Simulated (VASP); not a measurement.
A run of VASP 6.6.1 is set up as follows.

File INCAR:

```
PREC = Accurate ; ENCUT = 520
EDIFF = 1E-6 ; ISMEAR = 0
SIGMA = 0.05 ; LREAL = F
LASPH = T ; NELM = 100
ALGO = Normal ; ISIF = 2
LWAVE = F ; LCHARG = F
GGA = PS ; NBANDS = 23
```

KPOINTS

```
Automatic mesh
0
Gamma
  6 6 4
```

POSCAR

```
KNaICl
1.0
    4.3750880000      0.0000000000      0.0000000000
    0.0000000000      4.3750880000      0.0000000000
    0.0000000000      0.0000000000      6.7167780400
K Na I Cl
1 1 1 1
Direct
    0.5000000000      0.5000000000      0.5000000000
    0.0000000000      0.0000000000      0.0000000000
    0.5000000000      0.5000000000      0.0000000000
    0.0000000000      0.0000000000      0.5000000000
```

Potentials or basis: VASP PAW PBE potentials, release 64 (K_sv, Na_pv, I, Cl).

Run with:

```console
$ cat potpaw_PBE.64/K_sv/POTCAR potpaw_PBE.64/Na_pv/POTCAR potpaw_PBE.64/I/POTCAR potpaw_PBE.64/Cl/POTCAR > POTCAR
$ mpirun -np 1 vasp_std > vasp.out
```

Question: What does it give for the band gap on the k mesh?

Answer: 4.06 eV (least direct gap 4.11 eV).

Question: What does it give for the pressure?

Answer: 0.4 GPa.

Stress tensor (GPa, compression positive):
```
 0.65  0.00  0.00
 0.00  0.65  0.00
 0.00  0.00 -0.03
```

Caveat: the cell differs from its parent crystal (strain -0.030 along x and y, -0.015 along z); the PAW data sets were made with another functional, which shifts forces and pressure a little; spin-orbit coupling is left out, which moves the levels of the heavy elements. A k mesh can miss the band edges.

Time and hardware: the PBEsol single point behind this (4 atoms in its input) took 2.5 min of wall time on one MPI rank of Intel Xeon 8259CL. The host was shared with other jobs.
